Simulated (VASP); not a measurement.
# Mg16O15 (a cell with a defect) in VASP: notebook, part 2 of 3

VASP 6.6.1. The steps go on from the part before.

## (4) Single point, PBE

The input, INCAR:

```
SYSTEM = Mg16O15
ALGO = Normal
EDIFF = 1E-6
ENCUT = 520
GGA = PE
GGA_COMPAT = .False.
ISIF = 2
ISMEAR = -1
LASPH = .True.
LCHARG = .False.
LREAL = Auto
LWAVE = .False.
NBANDS = 82
NELECT = 120.0
NELM = 120
PREC = Accurate
SIGMA = 0.01
```

The input, KPOINTS:

```
Automatic mesh
0
Gamma
  1 1 1
  0.25 0.25 0.25
```

The input, POSCAR:

```
Mg16O15
1.0
   -4.2543812300      4.2543812300      4.2543812300
    4.2543812300     -4.2543812300      4.2543812300
    4.2543812300      4.2543812300     -4.2543812300
Mg O
16 15
Direct
   -0.0007307704      0.0006021345      0.0006311035
   -0.0007380271      0.2504819185      0.7506119714
   -0.0007530417      0.5005512369      0.5005407811
   -0.0007161282      0.7505119702      0.2505968637
    0.2491704677      0.0005645059      0.7505767321
    0.2302273518      0.2316025344      0.5005741684
    0.2303544949      0.5005422264      0.2317197454
    0.2493073632      0.7506121979      0.0007238377
    0.4992032819      0.0004795943      0.5005403206
    0.4993151112      0.2316942227      0.2316773049
    0.4992562941      0.5005670979      0.0006824030
    0.4990681618      0.7694487373      0.7694870231
    0.7491997547      0.0005675692      0.2505855680
    0.7493099679      0.2505793513      0.0006798113
    0.7682177373      0.5004671083      0.7695072255
    0.7681089894      0.7693480840      0.5004093246
   -0.0008173426      0.0004725129      0.5005153799
    0.0078861285      0.2548465573      0.2549204026
   -0.0006854324      0.5005574455      0.0006489400
   -0.0094530265      0.7461633044      0.7462566864
    0.2536156933      0.0093150787      0.2549846147
    0.2535611323      0.2548678887      0.0092473678
    0.2535807272      0.5005360677      0.7462458277
    0.2535473382      0.7462518173      0.5006197077
    0.4992166151      0.0005815068      0.0005858514
    0.4992537341      0.2549083384      0.7462256855
    0.4992591529      0.7462367525      0.2548888398
    0.7448531238     -0.0081952287      0.7462191822
    0.7449223959      0.2548792267      0.5006048166
    0.7449244707      0.5005307712      0.2548900600
    0.7448845495      0.7461690726     -0.0081325809
```

The run is started by

```
$ cat potpaw_PBE.64/Mg/POTCAR potpaw_PBE.64/O/POTCAR > POTCAR
$ mpirun -np 1 vasp_std > vasp.out
```

It took 86 s on 1 thread of Intel Xeon (Emerald Rapids), shared host; peak memory 0.4 GiB.

It converged, with:

* Free energy: -189.4395 eV
* Largest force: 0.040 eV/Å

Forces on the atoms (eV/Å):
```
Mg  -0.007 -0.002 -0.008
Mg   0.001 -0.005  0.001
Mg   0.005  0.006 -0.004
Mg   0.002 -0.007  0.003
Mg  -0.002  0.004  0.002
Mg  -0.001  0.007 -0.033
Mg   0.000 -0.040  0.000
Mg  -0.005 -0.008  0.000
Mg   0.008  0.003  0.004
Mg  -0.036  0.002 -0.007
Mg  -0.010 -0.007  0.008
Mg   0.030  0.011  0.007
Mg  -0.005  0.003  0.002
Mg  -0.007 -0.007  0.000
Mg   0.006  0.031  0.000
Mg   0.011  0.008  0.034
O    0.001  0.003  0.001
O    0.003 -0.001  0.004
O   -0.001  0.001 -0.001
O    0.000 -0.002  0.004
O   -0.002  0.000 -0.002
O    0.004  0.001  0.001
O    0.002 -0.002 -0.002
O   -0.005  0.000 -0.001
O    0.000  0.003  0.000
O    0.001  0.001 -0.006
O    0.001  0.000 -0.006
O    0.001 -0.002  0.001
O   -0.002 -0.002  0.003
O    0.002  0.001 -0.003
O    0.005  0.000 -0.001
```

Levels at points of the mesh, in eV from the Fermi level:
```tsv
k point	band 57	band 58	band 59	band 60	band 61	band 62	band 63	band 64
(0.25, 0.25, 0.25)	-0.37	-0.31	-0.31	-0.31	2.65	6.32	6.32	6.32
```

Caveat: the k points lie up to 1.04 Å⁻¹ apart, too coarse for converged energies, forces and pressures; the cell carries a net charge on a neutralising background, which shifts energy and pressure; the cell is charged against a uniform background, so pressure and absolute levels hang on convention.

## (5) Single point, PBEsol

The input, INCAR:

```
SYSTEM = Mg16O15
ALGO     = Normal         ! electronic algorithm
EDIFF    = 1E-6           ! SCF threshold, eV
ENCUT    = 520            ! plane-wave cutoff, eV
GGA      = PS             ! functional
GGA_COMPAT= .FALSE.      
ISIF     = 2              ! what is computed and relaxed
ISMEAR   = -1             ! smearing method
LASPH    = .TRUE.         ! aspherical terms in the spheres
LCHARG   = .FALSE.        ! write CHGCAR
LREAL    = Auto         
LWAVE    = .FALSE.        ! write WAVECAR
NBANDS   = 82             ! bands
NELECT   = 120.0        
NELM     = 120            ! most SCF steps
PREC     = Accurate       ! precision mode
SIGMA    = 0.01           ! smearing width, eV
```

KPOINTS is that of step 4.

The input, POSCAR:

```
Mg16O15
1.0
   -4.2543812300      4.2543812300      4.2543812300
    4.2543812300     -4.2543812300      4.2543812300
    4.2543812300      4.2543812300     -4.2543812300
Mg O
16 15
Direct
   -0.0007307700      0.0006021300      0.0006311000
   -0.0007380300      0.2504819200      0.7506119700
   -0.0007530400      0.5005512400      0.5005407800
   -0.0007161300      0.7505119700      0.2505968600
    0.2491704700      0.0005645100      0.7505767300
    0.2302273500      0.2316025300      0.5005741700
    0.2303544900      0.5005422300      0.2317197500
    0.2493073600      0.7506122000      0.0007238400
    0.4992032800      0.0004795900      0.5005403200
    0.4993151100      0.2316942200      0.2316773000
    0.4992562900      0.5005671000      0.0006824000
    0.4990681600      0.7694487400      0.7694870200
    0.7491997500      0.0005675700      0.2505855700
    0.7493099700      0.2505793500      0.0006798100
    0.7682177400      0.5004671100      0.7695072300
    0.7681089900      0.7693480800      0.5004093200
   -0.0008173400      0.0004725100      0.5005153800
    0.0078861300      0.2548465600      0.2549204000
   -0.0006854300      0.5005574500      0.0006489400
   -0.0094530300      0.7461633000      0.7462566900
    0.2536156900      0.0093150800      0.2549846100
    0.2535611300      0.2548678900      0.0092473700
    0.2535807300      0.5005360700      0.7462458300
    0.2535473400      0.7462518200      0.5006197100
    0.4992166200      0.0005815100      0.0005858500
    0.4992537300      0.2549083400      0.7462256900
    0.4992591500      0.7462367500      0.2548888400
    0.7448531200     -0.0081952300      0.7462191800
    0.7449224000      0.2548792300      0.5006048200
    0.7449244700      0.5005307700      0.2548900600
    0.7448845500      0.7461690700     -0.0081325800
```

The run is started by

```
$ cat potpaw_PBE.64/Mg/POTCAR potpaw_PBE.64/O/POTCAR > POTCAR
$ mpirun -np 1 vasp_std > vasp.out
```

Wall time 1.8 min (1 thread of Intel Xeon 8481C, shared host); peak memory 0.4 GiB.

The run converged. Its results:

```yaml
Free_energy: -198.4268 eV
Largest_force: 0.086 eV/Å
```

Forces in eV/Å, atoms in the order of the input:
```
Mg  -0.007 -0.002 -0.008
Mg   0.001 -0.004  0.001
Mg   0.005  0.006 -0.004
Mg   0.002 -0.006  0.003
Mg  -0.002  0.004  0.002
Mg  -0.001  0.007 -0.078
Mg   0.000 -0.086  0.000
Mg  -0.005 -0.007  0.000
Mg   0.008  0.003  0.004
Mg  -0.081  0.002 -0.007
Mg  -0.010 -0.007  0.008
Mg   0.076  0.011  0.007
Mg  -0.005  0.003  0.002
Mg  -0.007 -0.007  0.000
Mg   0.006  0.076  0.001
Mg   0.011  0.008  0.079
O    0.001  0.003  0.001
O    0.003 -0.009 -0.004
O   -0.001  0.001 -0.001
O    0.000  0.005  0.012
O   -0.010  0.000 -0.010
O   -0.004 -0.006  0.001
O    0.010 -0.002 -0.009
O    0.003 -0.008 -0.001
O    0.000  0.003  0.000
O    0.001  0.009 -0.014
O    0.001 -0.007  0.002
O    0.008 -0.002  0.008
O   -0.010  0.005  0.003
O   -0.005  0.001  0.004
O    0.013  0.007 -0.001
```

Levels at points of the mesh, in eV from the Fermi level:
| k point | band 57 | band 58 | band 59 | band 60 | band 61 | band 62 | band 63 | band 64 |
| --- | --- | --- | --- | --- | --- | --- | --- | --- |
| (0.25, 0.25, 0.25) | -0.34 | -0.28 | -0.28 | -0.28 | 2.63 | 6.28 | 6.28 | 6.28 |

Caveat: the k points lie up to 1.04 Å⁻¹ apart, too coarse for converged energies, forces and pressures; the cell carries a net charge on a neutralising background, which shifts energy and pressure; the cell is charged against a uniform background, so pressure and absolute levels hang on convention; the PAW data sets were made with another functional, which shifts forces and pressure a little.

## (6) Single point, LDA

The input, INCAR:

```
PREC = Accurate
ENCUT = 520
EDIFF = 1E-6
ISMEAR = -1
SIGMA = 0.01
LREAL = Auto
LASPH = T
NELM = 120
ALGO = Normal
ISIF = 2
LWAVE = F
LCHARG = F
NBANDS = 82
GGA_COMPAT = F
```

KPOINTS is that of step 5.

The input, POSCAR:

```
Mg16O15
1.0
   -4.2543812300      4.2543812300      4.2543812300
    4.2543812300     -4.2543812300      4.2543812300
    4.2543812300      4.2543812300     -4.2543812300
Mg O
16 15
Direct
    0.0000258600      0.0003546800      0.0001591800
    0.0000885500      0.2503973300      0.7501849500
    0.0000913100      0.5004220400      0.5001787100
    0.0000716100      0.7503605300      0.2501051000
    0.2501248900      0.0004313700      0.7502605700
    0.2490384300      0.2493307500      0.5001697000
    0.2489727900      0.5002989600      0.2490828400
    0.2500620500      0.7503566400      0.0001880100
    0.5000921100      0.0003722000      0.5002474300
    0.5000567000      0.2493552000      0.2491743400
    0.5001365400      0.5003904300      0.0002381900
    0.5001005100      0.7514790100      0.7512902200
    0.7501049600      0.0004274600      0.2502299500
    0.7500711000      0.2503398900      0.0002076900
    0.7510846800      0.5003116400      0.7511384800
    0.7511979000      0.7514886300      0.5001719300
    0.0000452000      0.0003452900      0.5001591500
   -0.0016723400      0.2494740900      0.2493037300
   -0.0000249800      0.5002279100      0.0000900500
    0.0016221000      0.7511481200      0.7509399700
    0.2491644900     -0.0013518500      0.2492788400
    0.2492277200      0.2495485000     -0.0014231900
    0.2492174400      0.5003541500      0.7509790400
    0.2492379800      0.7511615100      0.5001659900
    0.5000178000      0.0003464200      0.0001959500
    0.5000848000      0.2495323300      0.7510628100
    0.5000645200      0.7511401500      0.2493733300
    0.7508211900      0.0019120000      0.7509604600
    0.7508740600      0.2495198900      0.5001873200
    0.7508669700      0.5003772800      0.2493451400
    0.7507955600      0.7511374700      0.0017798100
```

Potentials or basis: VASP PAW LDA potentials, release 64 (Mg, O).

The run is started by

```
$ cat potpaw_LDA.64/Mg/POTCAR potpaw_LDA.64/O/POTCAR > POTCAR
$ mpirun -np 1 vasp_std > vasp.out
```

OUTCAR:

```text
PREC = Accurate
   ENCUT = 520
   EDIFF = 1E-6
   ISMEAR = -1
   LREAL = Auto
   LASPH = T
   NELM = 120
   ISIF = 2

 ion  position               nearest neighbor table
   1  0.000  0.000  0.000-  28 2.13  18 2.13  21 2.13  22 2.13  20 2.13  31 2.13  12 3.01  14 3.01
                             4 3.01   7 3.01  16 3.01  13 3.01   5 3.01   6 3.01   2 3.01  10 3.01
   2  0.000  0.250  0.750-  23 2.12  29 2.12  22 2.12  28 2.12  19 2.13  17 2.13   7 3.00  16 3.00
                            15 3.00   6 3.00  13 3.01   8 3.01   9 3.01   5 3.01   1 3.01   3 3.01
   3  0.000  0.500  0.500-  24 2.13  20 2.13  23 2.13  30 2.13  18 2.13  29 2.13  16 3.01  15 3.01
                            14 3.01   7 3.01  13 3.01   8 3.01   5 3.01  12 3.01   4 3.01   2 3.01
   4  0.000  0.750  0.250-  21 2.12  31 2.12  24 2.12  30 2.12  19 2.13  17 2.13  16 3.00   7 3.00
                            15 3.00   6 3.00   8 3.01  11 3.01   1 3.01   3 3.01   9 3.01  14 3.01
   5  0.250  0.000  0.750-  26 2.12  22 2.12  20 2.12  24 2.12  25 2.13  17 2.13  10 3.00  16 3.00
                            12 3.00   6 3.00  14 3.01  11 3.01   9 3.01   1 3.01   8 3.01   2 3.01
   6  0.249  0.249  0.500-  17 2.12  23 2.13  21 2.13  18 2.13  26 2.13  13 3.00   2 3.00   4 3.00
                             5 3.00   1 3.01   9 3.01   3 3.01  11 3.01  10 3.02  15 3.02   7 3.02
   7  0.249  0.500  0.249-  19 2.12  22 2.13  27 2.13  24 2.13  18 2.13   2 3.00  14 3.00   8 3.00
                             4 3.00   1 3.01   3 3.01  11 3.01   9 3.01  10 3.02   6 3.02  12 3.02
   8  0.250  0.750  0.000-  21 2.12  23 2.12  27 2.12  20 2.12  25 2.13  19 2.13  12 3.00   7 3.00
                            15 3.00  10 3.00   4 3.01   2 3.01   5 3.01   3 3.01   1 3.01  11 3.01
   9  0.500  0.000  0.500-  28 2.13  26 2.13  24 2.13  29 2.13  27 2.13  21 2.13  12 3.01  15 3.01
[... 16 lines left out ...]
  18  0.998  0.249  0.249-  13 2.12  14 2.12   1 2.13   3 2.13   7 2.13   6 2.13
  19  1.000  0.500  0.000-   7 2.12  15 2.12   2 2.13  14 2.13   4 2.13   8 2.13
  20  0.002  0.751  0.751-   5 2.12   8 2.12   3 2.13   1 2.13  16 2.13  15 2.13
  21  0.249  0.999  0.249-   4 2.12   8 2.12   1 2.13   9 2.13   6 2.13  10 2.13
  22  0.249  0.250  0.999-   5 2.12   2 2.12   1 2.13  11 2.13   7 2.13  10 2.13
  23  0.249  0.500  0.751-   2 2.12   8 2.12   3 2.13  11 2.13   6 2.13  12 2.13
  24  0.249  0.751  0.500-   4 2.12   5 2.12   3 2.13   9 2.13  12 2.13   7 2.13
  25  0.500  0.000  0.000-  12 2.12  10 2.12   5 2.13   8 2.13  14 2.13  13 2.13
  26  0.500  0.250  0.751-   5 2.12  14 2.12  11 2.13   9 2.13  15 2.13   6 2.13
  27  0.500  0.751  0.249-   8 2.12  13 2.12  11 2.13   9 2.13  16 2.13   7 2.13
  28  0.751  0.002  0.751-  14 2.12   2 2.12   9 2.13   1 2.13  12 2.13  16 2.13
  29  0.751  0.250  0.500-  13 2.12   2 2.12   9 2.13   3 2.13  15 2.13  10 2.13
  30  0.751  0.500  0.249-  14 2.12   4 2.12  11 2.13   3 2.13  16 2.13  10 2.13
  31  0.751  0.751  0.002-   4 2.12  13 2.12  11 2.13   1 2.13  12 2.13  15 2.13

  LATTYP: Found a body centered cubic cell.
 ALAT       =     8.5087624600

  Lattice vectors:

 A1 = (  -4.2543812300,   4.2543812300,   4.2543812300)
 A2 = (   4.2543812300,  -4.2543812300,   4.2543812300)
 A3 = (   4.2543812300,   4.2543812300,  -4.2543812300)

Analysis of symmetry for initial positions (statically):
=====================================================================
 Subroutine PRICEL returns:
 Original cell was already a primitive cell.

 Routine SETGRP: Setting up the symmetry group for a
 body centered cubic supercell.

 Subroutine GETGRP returns: Found  1 space group operations
 (whereof  1 operations were pure point group operations)
 out of a pool of 48 trial point group operations.

The static configuration has the point symmetry C_1 .

Analysis of symmetry for dynamics (positions and initial velocities):
=====================================================================
 Subroutine PRICEL returns:
 Original cell was already a primitive cell.

[... 131 lines left out ...]
 SYSTEM =  unknown system
   PREC   = accura    normal or accurate (medium, high low for compatibility)
   ISTART =      0    job   : 0-new  1-cont  2-samecut
   ICHARG =      2    charge: 1-file 2-atom 10-const
   ISPIN  =      1    spin polarized calculation?
   LNONCOLLINEAR =      F non collinear calculations
   LSORBIT =      F    spin-orbit coupling
   LASPH  =      T    aspherical Exc in radial PAW
   ENCUT  =  520.0 eV  38.22 Ry    6.18 a.u.  13.70 13.70 13.70*2*pi/ulx,y,z
   NELM   =    120;   NELMIN=  2; NELMDL= -5     # of ELM steps
   EDIFF  = 0.1E-05   stopping-criterion for ELM
   LREAL  =      T    real-space projection
   EDIFFG = 0.1E-04   stopping-criterion for IOM
   NSW    =      0    number of steps for IOM
   IBRION =     -1    ionic relax: 0-MD 1-quasi-New 2-CG
   NFREE  =      0    steps in history (QN), initial steepest desc. (CG)
   ISIF   =      2    stress and relaxation
   ISYM   =      2    0-nonsym 1-usesym 2-fastsym
   POTIM  = 0.5000    time-step for ionic-motion
   TEBEG  =    0.0;   TEEND  =   0.0 temperature during run
   PSTRESS=    0.0 pullay stress
   NELECT =     122.0000    total number of electrons
   NUPDOWN=      -1.0000    fix difference up-down
   EMIN   =  10.00;   EMAX   =-10.00  energy-range for DOS
   EFERMI =   0.00;   METHOD = LEGACY
   ISMEAR =    -1;   SIGMA  =   0.01  broadening in eV -4-tet -1-fermi 0-gaus
   EFERMI_NEDOS =   21; number of points for ismear=-14 and -15
   IALGO  =     38    algorithm
   IMIX   =      4    mixing-type and parameters
     AMIX     =   0.40;   BMIX     =  1.00
     AMIX_MAG =   1.60;   BMIX_MAG =  1.00
  volume/ion in A,a.u.               =       9.94        67.05
  Fermi-wavevector in a.u.,A,eV,Ry     =   1.202278  2.271977 19.666858  1.445473
  Thomas-Fermi vector in A             =   2.338064
   LORBIT       =      0    0 simple, 1 ext, 2 COOP (PROOUT), +10 PAW based schemes
   GGA     = CA    functional components
   LHFCALC =     F    Hartree Fock is set to
   AEXX    =    0.0000 exact exchange contribution
   IVDW    =     0    specifies the selected vdW correction
   LEPSILON=     F    determine dielectric tensor
   LRPA    =     F    only Hartree local field effects (RPA)
 non-spin polarized calculation
  energy-cutoff  :      520.00
  volume of cell :      308.01
 maximum number of plane-waves:      8280
 NGX is ok and might be reduce to    54
   NGX = 27   NGY = 27   NGZ = 27

 number of electron     122.0000045 magnetization

 Free energy of the ion-electron system (eV)
  ---------------------------------------------------
  ext. energy  EPLUGINS =         0.00000000
  ---------------------------------------------------
  free energy    TOTEN  =      -201.43223144 eV

  energy without entropy =     -201.43223144  energy(sigma->0) =     -201.43223144

 E-fermi :   5.2662     XC(G=0): -11.3119

 val. band max:        5.0102629365   @ k =   0.2500   0.2500   0.2500
 cond. band min:       8.6009298668   @ k =   0.2500   0.2500   0.2500
 fundamental gap:      3.5906669303
 Fermi energy:         5.2661953106

 k-point     1 :       0.2500    0.2500    0.2500
  band No.  band energies     occupation
      1     -13.7976      2.00000
      2     -13.7969      2.00000
      3     -13.7967      2.00000
      4     -13.5888      2.00000
      5     -12.9953      2.00000
      6     -12.9952      2.00000
[... 65 lines left out ...]
     72      11.8188      0.00000
     73      11.8192      0.00000
 [bands above 73 left out]

------------------------ aborting loop because EDIFF is reached ----------------------------------------

  FORCE on cell =-STRESS in cart. coord.  units (eV):
  Direction    XX          YY          ZZ          XY          YZ          ZX
  --------------------------------------------------------------------------------------
  -------------------------------------------------------------------------------------
  Total      -19.9138631    -19.9146861    -19.9122697     -0.0012268      0.0007194      0.0008690
  in kB     -103.5850062   -103.5892873   -103.5767177     -0.0063816      0.0037418      0.0045203
  external PRESSURE =    -103.5836704 kB  Pullay stress =       0.0000000 kB

 VOLUME and BASIS-vectors are now :
 -----------------------------------------------------------------------------
  energy-cutoff  :      520.00
  volume of cell :      308.01
      direct lattice vectors                 reciprocal lattice vectors
    -4.254381230  4.254381230  4.254381230     0.000000000  0.117525904  0.117525904
     4.254381230 -4.254381230  4.254381230     0.117525904  0.000000000  0.117525904
     4.254381230  4.254381230 -4.254381230     0.117525904  0.117525904  0.000000000

 POSITION                                       TOTAL-FORCE (eV/Angst)
 -----------------------------------------------------------------------------------
      0.00208     -0.00072      0.00094        -0.002157      0.000427     -0.001334
      4.25648      2.12666     -2.12591        -0.001177      0.000109     -0.001593
      4.25655     -0.00065      0.00142        -0.000743      0.000636     -0.002044
      4.25606     -2.12797      2.12858         0.001713      0.001476     -0.003327
      2.12960      4.25419     -2.12593        -0.002900     -0.002948     -0.002441
      2.12916      2.12667     -0.00766         0.002726     -0.000099     -0.198916
[... 23 lines left out ...]
     -0.00487      2.12649      4.26246        -0.006524      0.003094      0.004042
      0.00903      0.00612      6.38222         0.003922      0.008648      0.003730
 -----------------------------------------------------------------------------------
    total drift:                               -0.019256      0.004205     -0.010279

  FREE ENERGIE OF THE ION-ELECTRON SYSTEM (eV)
  ---------------------------------------------------
  free  energy   TOTEN  =      -201.4322314432 eV

  energy  without entropy=     -201.4322314432  energy(sigma->0) =     -201.43223144
```

Run time: 49 s. Hardware: 1 thread of Intel Xeon (Emerald Rapids), shared host; peak memory 0.32 GiB.

What came out:

| Quantity | Value |
| --- | --- |
| Free energy | -201.4322 eV |
| Pressure | -10.4 GPa |
| Largest force | 0.199 eV/Å |
| Band gap on the k mesh | 3.59 eV |

Forces on the atoms (eV/Å):
```
Mg  -0.002  0.000 -0.001
Mg  -0.001  0.000 -0.002
Mg  -0.001  0.001 -0.002
Mg   0.002  0.001 -0.003
Mg  -0.003 -0.003 -0.002
Mg   0.003  0.000 -0.199
Mg   0.003 -0.196  0.003
Mg  -0.001  0.000  0.000
Mg  -0.003 -0.002 -0.001
Mg  -0.198  0.000  0.000
Mg   0.000 -0.004 -0.001
Mg   0.195 -0.001 -0.003
Mg  -0.002 -0.001 -0.004
Mg   0.000 -0.003  0.001
Mg   0.005  0.198 -0.001
Mg   0.001 -0.001  0.193
O    0.000  0.001  0.002
O    0.001 -0.003 -0.003
O    0.004  0.001  0.005
O    0.000  0.009  0.007
O   -0.002  0.003 -0.004
O   -0.007 -0.005  0.001
O    0.005  0.001 -0.006
O    0.006 -0.007  0.000
O    0.000  0.001  0.002
O   -0.003  0.001 -0.005
O    0.001 -0.008  0.006
O    0.007  0.001  0.009
O   -0.005  0.002  0.000
O   -0.007  0.003  0.004
O    0.004  0.009  0.004
```

Caveat: the k points lie up to 1.04 Å⁻¹ apart.

(Part 2 of 3 ends here.)
